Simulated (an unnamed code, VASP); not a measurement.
**BP in two plane-wave programs**

Wanted: the spread between two codes on one cell, functional and k mesh. The cell is taken from a series of runs on this material, whose earlier steps may have relaxed, scaled, displaced or heated it; both programs get it as it stands.

Main program and level: unnamed code; plane waves, with VASP 6.6.1 beside it; PBE.

### 1. The starting structure

Symmetry: I-4m2, No. 119, tetragonal system. Conventional cell: a = 3.201 Å, b = 3.201 Å, c = 4.685 Å, α = 90.00°, β = 90.00°, γ = 90.00°. Nearest to B lie 4 P at 1.98 Å. Nearest to P lie 4 B at 1.98 Å. Farther neighbours are not listed.

### 2. The unnamed code: zone-centre phonons, PBE, pair 1

The unnamed code runs on its PAW soft_1 files.

Second derivatives magnify differences that forces hide, and they need a tight electronic threshold.

File input.yaml:

```yaml
crystal:
  lattice:
    - [0.0, 2.2633208793, 2.3423286312]
    - [2.2633208793, 0.0, 2.3423286312]
    - [2.2633208793, 2.2633208793, 0.0]
  atoms:
    - { symbol: B, position: [0.0, 0.0, 0.0] }
    - { symbol: P, position: [0.75, 0.75, 0.75] }
kpoints:
  mp_grid: { grid: [12, 12, 12] }
hamiltonian:
  xc: pbe
  pseudopotentials: { kind: paw, paw: { folder: soft_1 } }
scf:
  occupations: { method: fixed }
output:
  eigenvalues: true
phonons:
  method: dfpt
  dielectric: true
  rigid_motions: translations
```

Command:

```
dft run input.yaml --threads 4 --pin off --max-ram 10240MiB --backend cpu --events-out ev --progress --plain --runs-dir out
```

Numbers of over 12 decimals in the logs are rounded to 6 here.

What it wrote:

```text
Engine: dft, aarch64-unknown-linux-gnu
Pseudopotentials: kind: paw
Pseudopotential: B, paw, valence charge 3, recommended cutoff 420 eV (normal), soft_1/B.paw
Pseudopotential: P, paw, valence charge 5, recommended cutoff 420 eV (normal), soft_1/P.paw
Functional definition: PBE
  parameter kappa = 0.804
  parameter beta = 0.066725
  exchange = pbe_x(kappa = kappa, mu = beta*pi^2/3)
  correlation = pbe_c(beta = beta)
Crystal: 2 atoms, lattice volume = 23.998 Å³
Basis set: ecut = 420 eV, 475 PW (Γ), exchange–correlation on 48×48×48 points (8 copies of the dense FFT grid, shifted against one another)
Bands: 8, of which v1, the nominal top of the filled ones, is band 4 counted from 1 (3 counted from 0)
Symmetry: 8 space group operations
k-points: 868 of 1728 (irreducible under 1 space group operation, time reversal used)
Non-local potential: B, projectors of the file, l = 0: 2, l = 1: 2, l = 2: 1
Non-local potential: P, projectors of the file, l = 0: 2, l = 1: 2, l = 2: 1
PAW form: soft (Blöchl's): semilocal exchange-correlation on the pseudo side does not see the compensation charge
PAW one-centre angular grid: B, 110 points (default); XC on 64 Gauss nodes
PAW one-centre angular grid: P, 110 points (default); XC on 64 Gauss nodes
Initial density: superposition of atomic densities (chi_scale 0.1, normalization cell, long waves kept (reshape's long-wave potential 0.00 eV rms))
Initial wavefunctions: pseudopotential atomic-orbital guess
Functional: x = pbe(κ = 0.804, μ = 0.219515), c = pbe(β = 0.066725)
SCF iter   1: F=—  HF=-913.081292 eV  |F-HF|=—  |Δ(HF+E_count)|=         —  Δρ=8.72e-2  dr2=2.06e0  ethr=3.10e-3  ⟨swp⟩=5.1  Hψ=50452  notcnv=0  defer=1679
preconditioner: auto → none  [insulator: Δε(μ)=1.666 eV  Ē_g=12.705 eV  n_scr=0 (ndim 8)  ℏωp=21.4 eV  f_vac=0.000  ε∞_Penn≈3.8]
SCF iter   2: F=—  HF=-912.467977 eV  |F-HF|=—  |Δ(HF+E_count)|=   6.13e-1  Δρ=2.97e-2  dr2=1.61e-1  ethr=3.10e-3  ⟨swp⟩=2.4  Hψ=19318  notcnv=0  defer=1534
SCF iter   3: F=—  HF=-912.430945 eV  |F-HF|=—  |Δ(HF+E_count)|=   3.70e-2  Δρ=1.20e-2  dr2=2.24e-2  ethr=2.02e-3  ⟨swp⟩=3.0  Hψ=11958  notcnv=0  defer=1708
SCF iter   4: F=—  HF=-912.427675 eV  |F-HF|=—  |Δ(HF+E_count)|=   3.27e-3  Δρ=1.43e-3  dr2=2.39e-4  ethr=2.80e-4  ⟨swp⟩=2.6  Hψ=10085  notcnv=0  defer=1730
SCF iter   5: F=—  HF=-912.427755 eV  |F-HF|=—  |Δ(HF+E_count)|=   8.02e-5  Δρ=1.34e-4  dr2=2.41e-6  ethr=2.99e-6  ⟨swp⟩=2.4  Hψ=11908  notcnv=0  defer=1730
SCF iter   6: F=—  HF=-912.427757 eV  |F-HF|=—  |Δ(HF+E_count)|=   1.79e-6  Δρ=1.31e-5  dr2=5.96e-8  ethr=3.02e-8  ⟨swp⟩=2.3  Hψ=10125  notcnv=0  defer=1657
SCF iter   7: F=—  HF=-912.427757 eV  |F-HF|=—  |Δ(HF+E_count)|=   1.95e-7  Δρ=1.54e-6  dr2=4.70e-10  ethr=7.46e-10  ⟨swp⟩=2.8  Hψ=10569  notcnv=0  defer=1556
SCF iter   8: F=-912.427757 eV  HF=-912.427757 eV  |F-HF|=9.09e-13  |Δ(HF+E_count)|=  2.43e-10  Δρ=8.85e-8  dr2=2.16e-12  ethr=1.25e-12  ⟨swp⟩=9.7  Hψ=52034  notcnv=0
SCF 1 converged in 8 iterations: F = -912.427757 eV  dr2 = 2.16e-12
  greatest PAW one-centre occupation: 0.765 electrons in one spin orbital (limit 2), on the P atom at site 1 (counted from 0), in its partial waves of l = 0
NSCF: frozen V_eff on 3 k-points
DFPT response loops at Γ: preconditioner auto → none (the input reference at scf.mixing.eps_inf says where Resta's filter doesn't serve); β = 0.50; Broyden in place of MSR1
── the response to a field inside a basis, on 12×12×12 k-points: an SCF that follows is theirs, and a resumed run solves both again ──
Bands: 5, of which v1, the nominal top of the filled ones, is band 4 counted from 1 (3 counted from 0)
k-points: 468 of 1728 (irreducible under 2 space group operations, time reversal used)
Initial density: handed on by an earlier stage of this run
Initial wavefunctions: pseudopotential atomic-orbital guess (no wavefunctions were taken with the density)
Eigensolver: Dense (468 Hₖ)
SCF iter   1: F=—  HF=-912.427846 eV  |F-HF|=—  |Δ(HF+E_count)|=         —  Δρ=1.01e-4  dr2=3.08e-7  ethr=1.00e-1
preconditioner: auto → none  [insulator: Δε(μ)=1.182 eV  Ē_g=9.753 eV  n_scr=0 (ndim 8)  ℏωp=21.4 eV  f_vac=0.000  ε∞_Penn≈5.8]
SCF iter   2: F=-912.427847 eV  HF=-912.427847 eV  |F-HF|=3.95e-7  |Δ(HF+E_count)|=   1.14e-6  Δρ=5.18e-5  dr2=8.45e-8  ethr=3.85e-9
SCF 1 converged in 2 iterations: F = -912.427847 eV  dr2 = 8.45e-8
DFPT response loops at Γ: mixed as the last ones told, above
SCF converged after 8 iterations
Free energy (F): -912.427757 eV
Harris-Foulkes:  -912.427757 eV  (|F-HF|=9.09e-13)
Internal energy: -912.427757 eV  (E = F + TS)
E sigma→0 (E₀):  -912.427757 eV
Fermi energy:    8.999389 eV
--- Per-component energies (eV) ---
  E_band       = 19.983267
  E_kinetic    = 119.307551
  E_local      = -63.429306  (includes V_loc(G=0)·N_el)
  E_nonlocal   = 39.792978
  E_hartree    = 17.460626
  E_xc         = -106.358604
  E_vxc        = -100.481103  (∫ρ·V_xc dr)
  E_paw        = -636.202957  (= ΣΔE_a)
  E_vpaw       = -10.128099  (= ΣTr[D̂ρ^β])
  E_aug_tail   = 0.000006  (compensation charges beyond the density's cutoff)
  E_ewald      = -282.998050
  E_smearing   = -0.000000  (= −TS)
  E_closure    = 0.000000  (closes the sum)
  Σ components = -912.427757   (vs F -912.427757, Δ=0.00e0)
--- Band table (eV; the first three rows and the last of 868) ---
  k-point 0: bands = ["-6.3359", "8.6540", "8.9994", "8.9994", "12.1926", "12.1926", "12.3831", "15.8278"]
  k-point 1: bands = ["-6.2134", "7.9113", "8.5814", "8.7992", "12.4606", "12.4849", "12.7222", "16.2150"]
  k-point 2: bands = ["-5.8491", "6.0918", "8.0957", "8.3798", "12.7102", "13.1074", "13.2499", "17.1918"]
  k-point 867: bands = ["-3.1109", "0.0441", "6.9413", "7.3811", "12.3580", "13.5639", "13.7384", "18.9225"]
--- Phonons (Γ-DFPT): 4 representative perturbations + reference, on 868 of 1728 k-points (Σ response iterations 12) ---
  k mesh reduced under 1 symmetry operation, with k and −k counted as one. Each operation leaves every solved perturbation unchanged. A smaller set is not considered because the run solves the response to a homogeneous field
  ASR residual: 6.133e-5 → 0.000e0 eV/Å²; symmetrization residual: 3.503e-7 eV/Å²
  ASR residual per site (eV/Å²): 6.13e-5 3.28e-5
  Γ frequencies (cm⁻¹): 0.00 0.00 0.00 779.18 783.86 783.86
  ε∞ (high-frequency dielectric tensor):
        9.013451    -0.000000     0.000000
       -0.000000     9.013451     0.000000
        0.000000     0.000000     9.564761
  ε⁰ (static dielectric tensor: ions relaxed, cell fixed):
        9.094300    -0.000000     0.000000
       -0.000000     9.094300     0.000000
        0.000000     0.000000     9.629942
  ε⁰ − ε∞ (ionic part):
        0.080849    -0.000000     0.000000
       -0.000000     0.080849     0.000000
        0.000000     0.000000     0.065181
  softest optical mode at Γ: 779.18 cm⁻¹; the repairs (sum rule, projections) moved no ω² at Γ by more than (1.26 cm⁻¹)²
  Born effective charges Z* (e; rows j = field, columns β = displacement):
    site 0:
        -0.44061    0.00000    0.00000
         0.00000   -0.44061   -0.00000
        -0.00000   -0.00000   -0.39326
    site 1:
         0.44061   -0.00000    0.00000
         0.00000    0.44061    0.00000
         0.00000    0.00000    0.39326
  Z* charge neutrality: 3.386e-4 e pre-enforcement
  solved inside a basis spanned on kpoints, on 12×12×12 k-points, its susceptibility summed on 16×16×16: ε∞ is read to err by 2.7e-2, Z* by 5.7e-3 e (field_mesh: kpoints solves on kpoints); Z* is corrected for what the basis lacks
  optical modes at Γ without the LO–TO term, one row a degenerate level:
      ω (cm⁻¹)  modes    IR ((D/Å)²/amu)
        779.18      1             0.4453
        783.86      2             1.1179
  optical modes at Γ + LO–TO along q̂ = [1.0000, 0.0000, 0.0000]:
      ω (cm⁻¹)  modes    IR ((D/Å)²/amu)
        779.18      1             0.4453
        783.86      1             0.5589
        787.37      1             0.5589
  optical modes at Γ + LO–TO along q̂ = [0.0000, 1.0000, 0.0000]:
      ω (cm⁻¹)  modes    IR ((D/Å)²/amu)
        779.18      1             0.4453
        783.86      1             0.5589
        787.37      1             0.5589
  optical modes at Γ + LO–TO along q̂ = [0.0000, 0.0000, 1.0000]:
      ω (cm⁻¹)  modes    IR ((D/Å)²/amu)
        781.83      1             0.4453
        783.86      2             1.1179
```

It took 28 s on 4 threads of Arm Neoverse V2, shared host; peak memory 1 GiB.

(Part 1 of 3 ends here.)

[Lines on the potential files, build, host, timing and source positions are cut from VASP's logs without a mark.]

[Logs are printed without paths, hosts, clocks, repeated set-up lines and the standing remarks that a program may print on its own settings, such as how far it seeks lower states.]

[Hosts, paths, dates, database ids (printed as entryN), source tags and the programs' standing remarks are cut or masked in the printed files.]

[VASP runs that did not converge can be left out without a line of their own.]
